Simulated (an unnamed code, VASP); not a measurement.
## In2S3 (I4_1/amd) in two plane-wave programs

Wanted: the spread between two codes on one cell, functional and k mesh. The structure shown is the start of the unnamed-code relaxation below; VASP solves that cell, so the two are compared at the walk's first step.

Method: plane waves, with VASP 6.6.1 beside it; PBEsol, in the unnamed code.

## 1. The structure

The structure is tetragonal, space group I4_1/amd (No. 141). Conventional cell: a = 7.680 Å, b = 7.680 Å, c = 32.620 Å, α = 90.00°, β = 90.00°, γ = 90.00°. In has 4 S at 2.48 to 2.49 Å nearest. Nearest to In lie 6 S at 2.56 to 2.71 Å. Nearest to In lie 6 S at 2.55 to 2.68 Å. Nearest to S lie 4 In at 2.49 to 2.71 Å. Nearest to S lie 3 In at 2.55 to 2.56 Å. Nearest to S lie 4 In at 2.48 to 2.68 Å. Farther neighbours and most contacts between anions are not listed.

## 2. The unnamed code: relaxation, PBEsol

The unnamed code runs on its PAW soft_1 files.

The two programs are compared at the cell with which this relaxation starts, whose forces are those of its first step.

Contents of input.yaml:

```yaml
crystal:
  lattice:
    - [-3.8399985, 3.8399985, 16.3097661]
    - [3.8399985, -3.8399985, 16.3097661]
    - [3.8399985, 3.8399985, -16.3097661]
  atoms:
    - { symbol: In, position: [0.92049909, 0.42049909, 0.5] }
    - { symbol: In, position: [0.17049909, 0.17049909, 0.0] }
    - { symbol: In, position: [0.82950091, 0.82950091, 0.0] }
    - { symbol: In, position: [0.57950091, 0.07950091, 0.5] }
    - { symbol: In, position: [0.70710341, 0.9385897, 0.23148629] }
    - { symbol: In, position: [0.52438288, 0.29289659, 0.23148629] }
    - { symbol: In, position: [0.0614103, 0.29289659, 0.76851371] }
    - { symbol: In, position: [0.04289659, 0.77438288, 0.73148629] }
    - { symbol: In, position: [0.04289659, 0.3114103, 0.26851371] }
    - { symbol: In, position: [0.6885897, 0.95710341, 0.73148629] }
    - { symbol: In, position: [0.22561712, 0.95710341, 0.26851371] }
    - { symbol: In, position: [0.70710341, 0.47561712, 0.76851371] }
    - { symbol: In, position: [0.375, 0.625, 0.25] }
    - { symbol: In, position: [0.375, 0.625, 0.75] }
    - { symbol: In, position: [0.875, 0.625, 0.25] }
    - { symbol: In, position: [0.375, 0.125, 0.75] }
    - { symbol: S, position: [0.78803243, 0.05992718, 0.27189475] }
    - { symbol: S, position: [0.48386232, 0.21196757, 0.27189475] }
    - { symbol: S, position: [0.94007282, 0.21196757, 0.72810525] }
    - { symbol: S, position: [0.96196757, 0.73386232, 0.77189475] }
    - { symbol: S, position: [0.96196757, 0.19007282, 0.22810525] }
    - { symbol: S, position: [0.80992718, 0.03803243, 0.77189475] }
    - { symbol: S, position: [0.26613768, 0.03803243, 0.22810525] }
    - { symbol: S, position: [0.78803243, 0.51613768, 0.72810525] }
    - { symbol: S, position: [0.45298985, 0.71437982, 0.26138997] }
    - { symbol: S, position: [0.80840012, 0.54701015, 0.26138997] }
    - { symbol: S, position: [0.28562018, 0.54701015, 0.73861003] }
    - { symbol: S, position: [0.29701015, 0.05840012, 0.76138997] }
    - { symbol: S, position: [0.29701015, 0.53562018, 0.23861003] }
    - { symbol: S, position: [0.46437982, 0.70298985, 0.76138997] }
    - { symbol: S, position: [0.94159988, 0.70298985, 0.23861003] }
    - { symbol: S, position: [0.45298985, 0.19159988, 0.73861003] }
    - { symbol: S, position: [0.62567835, 0.38243321, 0.75675486] }
    - { symbol: S, position: [0.13243321, 0.87567835, 0.25675486] }
    - { symbol: S, position: [0.61892349, 0.87567835, 0.74324514] }
    - { symbol: S, position: [0.12432165, 0.38107651, 0.25675486] }
    - { symbol: S, position: [0.12432165, 0.86756679, 0.74324514] }
    - { symbol: S, position: [0.13107651, 0.37432165, 0.75675486] }
    - { symbol: S, position: [0.61756679, 0.37432165, 0.24324514] }
    - { symbol: S, position: [0.62567835, 0.86892349, 0.24324514] }
basis:
  ecutwfc: 420
  xc_grid: 2
hamiltonian:
  xc: pbesol
  pseudopotentials: { kind: paw, paw: { folder: soft_1 }, xc_functional: pbe }
kpoints:
  mp_grid: { grid: [5, 5, 5] }
scf:
  occupations: { method: fermi_dirac, width: 0.01 }
  max_iter: 150
output:
  forces: true
  stress: true
relax:
  f_tol: 0.01
  max_steps: 60
  cell: {}
checkpoint:
  write: "../pbesol.run"
  compress: false
  write_wavefunctions: false
  write_every: 100000
```

The run is started by

```
> dft run input.yaml --threads 4 --pin off --max-ram 6594MiB --backend cpu --events-out ev --progress --plain --runs-dir out
```

Numbers of over 12 decimals in the logs are rounded to 6 here.

The program printed:

```text
basis.fft_grid_basis auto: the FFT boxes are laid along the combinations [[1, 0, 1], [0, 1, 1], [0, 0, 1]] of the cell's own vectors, 7.680, 7.680 and 17.190 Å long. The dense box has 54×54×120 points. Along the cell's own vectors, as sized, it would have 120×120×120, 4.94 times as many. Of the 16 symmetry operations that the crystal satisfies within crystal.symmetry.tolerance (time reversal apart; of a slab, those t [...]
Engine: dft, aarch64-unknown-linux-gnu
Pseudopotentials: kind: paw
Pseudopotential: In, paw, valence charge 13, recommended cutoff 420 eV (normal), soft_1/In.paw
Pseudopotential: S, paw, valence charge 6, recommended cutoff 420 eV (normal), soft_1/S.paw
Functional definition: PBEsol
  exchange = pbesol_x
  correlation = pbesol_c
Crystal: 40 atoms, lattice volume = 961.988 Å³
Basis set: ecut = 420 eV, 18731 PW (Γ), FFT grids on a1+a3, a2+a3, a3, exchange–correlation on 108×108×240 points (8 copies of the dense FFT grid, shifted against one another)
Bands: 216, of which v1, the nominal top of the filled ones, is band 176 counted from 1 (175 counted from 0)
Symmetry: 16 space group operations
Space group: I41/amd (ITA 141), of the structure as read, at distance tolerance 9.9e-5 Å
k-points: 18 of 125
Non-local potential: In, projectors of the file, l = 0: 2, l = 1: 2, l = 2: 2, l = 3: 1
Non-local potential: S, projectors of the file, l = 0: 2, l = 1: 2, l = 2: 1
PAW form: soft (Blöchl's): semilocal exchange-correlation on the pseudo side does not see the compensation charge
PAW frozen core: In, regenerated for the run's functional, and the local potential with it (the file was generated under x = pbe(κ = 0.804, μ = 0.219515), c = pbe(β = 0.066725))
PAW frozen core: S, regenerated for the run's functional, and the local potential with it (the file was generated under x = pbe(κ = 0.804, μ = 0.219515), c = pbe(β = 0.066725))
PAW one-centre angular grid: In, 590 points (default); XC on 64 Gauss nodes
PAW one-centre angular grid: S, 110 points (default); XC on 64 Gauss nodes
Initial density: superposition of atomic densities (chi_scale 0.1, normalization cell, long waves kept (reshape's long-wave potential 0.09 eV rms))
Initial wavefunctions: pseudopotential atomic-orbital guess
Functional: x = pbesol(κ = 0.804, μ = 0.123457), c = pbesol(β = 0.046)
SCF iter   1: F=—  HF=-109671.048386 eV  |F-HF|=—  |Δ(HF+E_count)|=         —  Δρ=3.09e-2  dr2=9.86e0  ethr=3.10e-3  ⟨swp⟩=7.1  Hψ=17741  notcnv=0  defer=271
preconditioner: auto → Resta (q_TF=auto, 2.307 Å⁻¹)  ε∞=3.8  [insulator: Δε(μ)=1.181 eV  Ē_g=13.329 eV  σ=0.010 eV  W_gap=1.00  n_scr=202 (ndim 8)  ℏωp=22.5 eV  f_vac=0.023  D(μ)=0.00/eV (n_scr^D=0)  ε∞_Penn≈3.8]
SCF iter   2: F=—  HF=-109668.831386 eV  |F-HF|=—  |Δ(HF+E_count)|=    2.22e0  Δρ=1.62e-2  dr2=2.26e0  ethr=2.80e-3  ⟨swp⟩=2.0  Hψ=4619  notcnv=0  defer=609
SCF iter   3: F=—  HF=-109668.335549 eV  |F-HF|=—  |Δ(HF+E_count)|=   4.96e-1  Δρ=2.66e-3  dr2=8.41e-2  ethr=6.42e-4  ⟨swp⟩=2.7  Hψ=4626  notcnv=0  defer=609
SCF iter   4: F=—  HF=-109668.344628 eV  |F-HF|=—  |Δ(HF+E_count)|=   9.08e-3  Δρ=7.69e-4  dr2=1.28e-2  ethr=2.39e-5  ⟨swp⟩=3.2  Hψ=5145  notcnv=0  defer=609
SCF iter   5: F=—  HF=-109668.348249 eV  |F-HF|=—  |Δ(HF+E_count)|=   3.62e-3  Δρ=3.36e-4  dr2=1.74e-3  ethr=3.64e-6  ⟨swp⟩=2.7  Hψ=6135  notcnv=0  defer=609
SCF iter   6: F=—  HF=-109668.350227 eV  |F-HF|=—  |Δ(HF+E_count)|=   1.98e-3  Δρ=1.38e-4  dr2=3.34e-4  ethr=4.94e-7  ⟨swp⟩=3.0  Hψ=8261  notcnv=0  defer=609
SCF iter   7: F=—  HF=-109668.350347 eV  |F-HF|=—  |Δ(HF+E_count)|=   1.20e-4  Δρ=3.75e-5  dr2=1.89e-5  ethr=9.49e-8  ⟨swp⟩=2.0  Hψ=5371  notcnv=0  defer=609
SCF iter   8: F=—  HF=-109668.349736 eV  |F-HF|=—  |Δ(HF+E_count)|=   6.10e-4  Δρ=1.53e-5  dr2=4.79e-6  ethr=5.38e-9  ⟨swp⟩=2.0  Hψ=7012  notcnv=0  defer=609
SCF iter   9: F=—  HF=-109668.349739 eV  |F-HF|=—  |Δ(HF+E_count)|=   2.66e-6  Δρ=5.60e-6  dr2=5.28e-7  ethr=1.36e-9  ⟨swp⟩=2.0  Hψ=6408  notcnv=0  defer=609
SCF iter  10: F=-109668.349739 eV  HF=-109668.349739 eV  |F-HF|=1.87e-8  |Δ(HF+E_count)|=   3.23e-7  Δρ=1.68e-6  dr2=5.43e-8  ethr=2.84e-11  ⟨swp⟩=5.0  Hψ=13336  notcnv=0
SCF 1 converged in 10 iterations: F = -109668.349739 eV  dr2 = 5.43e-8
  greatest PAW one-centre occupation: 0.986 electrons in one spin orbital (limit 2), on the In atom at site 11 (counted from 0), in its partial waves of l = 2
[...]
eigensolver tolerance schedule: the retry pair's looser diagonalisation over-reported the residual by 1522.60 of it (diagonalisation noise at 0.14 of the residual, at the tolerance the schedule requests for it); recorded, not acted on — ethr = c·dr2/N_el stays at c = 1.0e-1
SCF iter   2: F=—  HF=-109668.401337 eV  |F-HF|=—  |Δ(HF+E_count)|=   7.48e-4  Δρ=8.58e-6  dr2=1.67e-7  ethr=1.61e-10  ⟨swp⟩=4.2  Hψ=10935  notcnv=0  defer=10
SCF iter   3: F=—  HF=-109668.401338 eV  |F-HF|=—  |Δ(HF+E_count)|=   1.36e-7  Δρ=2.88e-6  dr2=2.23e-8  ethr=4.76e-11  ⟨swp⟩=2.9  Hψ=6620  notcnv=0  defer=9
SCF iter   4: F=—  HF=-109668.401338 eV  |F-HF|=—  |Δ(HF+E_count)|=   1.81e-8  Δρ=4.67e-7  dr2=1.92e-9  ethr=6.33e-12  ⟨swp⟩=2.0  Hψ=4862  notcnv=0  defer=9
[...]
SCF converged after 5 iterations
Free energy (F): -109668.401338 eV
Harris-Foulkes:  -109668.401338 eV  (|F-HF|=1.75e-10)
Internal energy: -109668.401338 eV  (E = F + TS)
E sigma→0 (E₀):  -109668.401338 eV
Fermi energy:    6.580729 eV
--- Per-component energies (eV) ---
  E_band       = -969.905457
  E_kinetic    = 6038.177672
  E_local      = -25095.424565  (includes V_loc(G=0)·N_el)
  E_nonlocal   = 6106.051977
  E_hartree    = 10046.473541
  E_xc         = -4360.851912
  E_vxc        = -3395.088266  (∫ρ·V_xc dr)
  E_paw        = -80457.918852  (= ΣΔE_a)
  E_vpaw       = -4716.571166  (= ΣTr[D̂ρ^β])
  E_aug_tail   = 0.002205  (compensation charges beyond the density's cutoff)
  E_ewald      = -21950.172644
  E_core_change = 5.261241  (= ΣΔE_core)
  E_smearing   = -0.000000  (= −TS)
  E_closure    = 0.000000  (closes the sum)
  Σ components = -109668.401338   (vs F -109668.401338, Δ=0.00e0)
--- Forces (eV/Å), atoms counted from 1 ---
  atom   1  In    -0.00000000    -0.00000000    -0.00198923
  atom   2  In     0.00000000     0.00000000    -0.00198923
  atom   3  In     0.00000000     0.00000000     0.00198923
  atom   4  In     0.00000000    -0.00000000     0.00198923
  atom   5  In    -0.00042715    -0.00000000     0.00453423
  atom   6  In    -0.00000000    -0.00042715    -0.00453423
  atom   7  In     0.00000000     0.00042715    -0.00453423
  atom   8  In    -0.00042715     0.00000000    -0.00453423
  atom   9  In     0.00042715     0.00000000    -0.00453423
  atom  10  In     0.00000000    -0.00042715     0.00453423
  atom  11  In     0.00000000     0.00042715     0.00453423
  atom  12  In     0.00042715     0.00000000     0.00453423
  atom  13  In     0.00000000     0.00000000     0.00000000
  atom  14  In     0.00000000     0.00000000    -0.00000000
  atom  15  In     0.00000000    -0.00000000     0.00000000
  atom  16  In     0.00000000     0.00000000     0.00000000
  atom  17  S     -0.00408443     0.00000000     0.00037784
  atom  18  S     -0.00000000    -0.00408443    -0.00037784
  atom  19  S     -0.00000000     0.00408443    -0.00037784
  atom  20  S     -0.00408443     0.00000000    -0.00037784
  atom  21  S      0.00408443     0.00000000    -0.00037784
  atom  22  S      0.00000000    -0.00408443     0.00037784
  atom  23  S      0.00000000     0.00408443     0.00037784
  atom  24  S      0.00408443     0.00000000     0.00037784
[...]
atom  33  S     -0.00364725     0.00000000    -0.00251572
  atom  34  S     -0.00000000    -0.00364725    -0.00251572
  atom  35  S      0.00000000     0.00364725    -0.00251572
  atom  36  S     -0.00364725    -0.00000000     0.00251572
  atom  37  S      0.00364725     0.00000000     0.00251572
  atom  38  S      0.00000000    -0.00364725     0.00251572
  atom  39  S      0.00000000     0.00364725     0.00251572
  atom  40  S      0.00364725     0.00000000    -0.00251572
  max |Σ_I F_I| component: 2.60e-18 eV/Å
--- Stress (GPa, compression-positive) ---
       -0.014438       0.000000       0.000000
        0.000000      -0.014438       0.000000
       -0.000000       0.000000       0.026030
  P = ⅓ Tr σ = -0.0009 GPa (-0.009 kbar)
--- Relaxed structure (4 steps of the walk, 3 accepted, 1 SCFs on fresh bases) ---
  F+E_penalty+E_count = -109668.40133752 eV   max|allowed force component| = 4.534e-3 eV/Å   (the final SCF, on the basis selected at the relaxed cell)
  cell:  # Å, volume = 947.1374 Å³
    - [-3.817331, 3.817331, 16.249254]
    - [3.817331, -3.817331, 16.249254]
    - [3.817331, 3.817331, -16.249254]
  atoms:
    - { symbol: In, position: [0.920548, 0.420548, 0.5] }
    - { symbol: In, position: [0.170548, 0.170548, 0] }
    - { symbol: In, position: [0.829452, 0.829452, 0] }
    - { symbol: In, position: [0.579452, 0.079452, 0.5] }
    - { symbol: In, position: [0.707139, 0.938437, 0.231298] }
    - { symbol: In, position: [0.524158, 0.292861, 0.231298] }
    - { symbol: In, position: [0.061563, 0.292861, 0.768702] }
    - { symbol: In, position: [0.042861, 0.774158, 0.731298] }
    - { symbol: In, position: [0.042861, 0.311563, 0.268702] }
    - { symbol: In, position: [0.688437, 0.957139, 0.731298] }
    - { symbol: In, position: [0.225842, 0.957139, 0.268702] }
    - { symbol: In, position: [0.707139, 0.475842, 0.768702] }
    - { symbol: In, position: [0.375, 0.625, 0.25] }
    - { symbol: In, position: [0.375, 0.625, 0.75] }
    - { symbol: In, position: [0.875000, 0.625000, 0.25] }
    - { symbol: In, position: [0.375, 0.125000, 0.75] }
    - { symbol: S, position: [0.787831, 0.060815, 0.272984] }
    - { symbol: S, position: [0.485153, 0.212169, 0.272984] }
    - { symbol: S, position: [0.939185, 0.212169, 0.727016] }
    - { symbol: S, position: [0.962169, 0.735153, 0.772984] }
    - { symbol: S, position: [0.962169, 0.189185, 0.227016] }
    - { symbol: S, position: [0.810815, 0.037831, 0.772984] }
    - { symbol: S, position: [0.264847, 0.037831, 0.227016] }
    - { symbol: S, position: [0.787831, 0.514847, 0.727016] }
    - { symbol: S, position: [0.453039, 0.712914, 0.259875] }
    - { symbol: S, position: [0.806836, 0.546961, 0.259875] }
    - { symbol: S, position: [0.287086, 0.546961, 0.740125] }
    - { symbol: S, position: [0.296961, 0.056836, 0.759875] }
    - { symbol: S, position: [0.296961, 0.537086, 0.240125] }
    - { symbol: S, position: [0.462914, 0.703039, 0.759875] }
    - { symbol: S, position: [0.943164, 0.703039, 0.240125] }
    - { symbol: S, position: [0.453039, 0.193164, 0.740125] }
    - { symbol: S, position: [0.625875, 0.383075, 0.757201] }
    - { symbol: S, position: [0.133075, 0.875875, 0.257201] }
    - { symbol: S, position: [0.618674, 0.875875, 0.742799] }
    - { symbol: S, position: [0.124125, 0.381326, 0.257201] }
    - { symbol: S, position: [0.124125, 0.866925, 0.742799] }
    - { symbol: S, position: [0.131326, 0.374125, 0.757201] }
    - { symbol: S, position: [0.616925, 0.374125, 0.242799] }
    - { symbol: S, position: [0.625875, 0.868674, 0.242799] }
```

The job ended after 13 min (4 threads of Arm Neoverse N1, shared host; peak memory 5.1 GiB).

[end of part 1 of 2]

[Lines on the potential files, build, host, timing and source positions are cut from VASP's logs without a mark.]

[Logs are printed without paths, hosts, clocks, repeated set-up lines and the standing remarks that a program may print on its own settings, such as how far it seeks lower states.]

[Hosts, paths, dates, database ids (printed as entryN), source tags and the programs' standing remarks are cut or masked in the printed files.]

[VASP runs that did not converge can be left out without a line of their own.]
